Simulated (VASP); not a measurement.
**Si: single point with r2SCAN**

Crystal: Si.

```
Si
1.0
     3.84015    0.00000    0.00000
    -1.92008    3.32567    0.00000
     0.00000    0.00000   12.62468
Si
8
Direct
  0.00000 0.00000 0.40680
  0.00000 0.00000 0.90680
  0.00000 0.00000 0.09320
  0.00000 0.00000 0.59320
  0.33333 0.66667 0.34408
  0.66667 0.33333 0.84408
  0.33333 0.66667 0.15592
  0.66667 0.33333 0.65592
```

This isn't the form of Si at room conditions, which is diamond.

* Program: VASP 6.6.1
* Task: single point
* Functional: r2SCAN
* Potentials or basis: VASP PAW PBE potentials, release 64 (Si)
* Cutoff: 520 eV
* k mesh: 12 × 12 × 2
* Occupations: gaussian, width 0.02 eV
* Spin: no spin polarisation

The pressure is -0.2 GPa. The band gap on the k mesh is 0.78 eV (least direct gap 1.62 eV).

Levels at points of the mesh, in eV from the valence-band top:
```tsv
k point	band 14	band 15	band 16	band 17	band 18	band 19
(0.00, 0.00, 0.00)	-0.18	0.00	0.00	1.62	2.08	2.47
(0.50, 0.00, 0.00)	-2.34	-1.80	-1.39	0.78	1.00	1.37
(0.00, 0.00, 0.50)	-0.32	-0.32	-0.32	1.77	1.77	2.83
(0.50, 0.00, 0.50)	-2.57	-1.76	-1.76	0.98	0.98	2.22
```

Wall time 9.7 min on 1 thread of Intel(R) Xeon(R) Platinum 8175M CPU @ 2.50GHz (Skylake/Cascade Lake), on a shared host, peak memory 0.36 GiB.

Caveat: the PAW data sets were made with another functional, which shifts forces and pressure a little. r2SCAN opens gaps a little over a GGA but as a rule still falls short of measured ones.
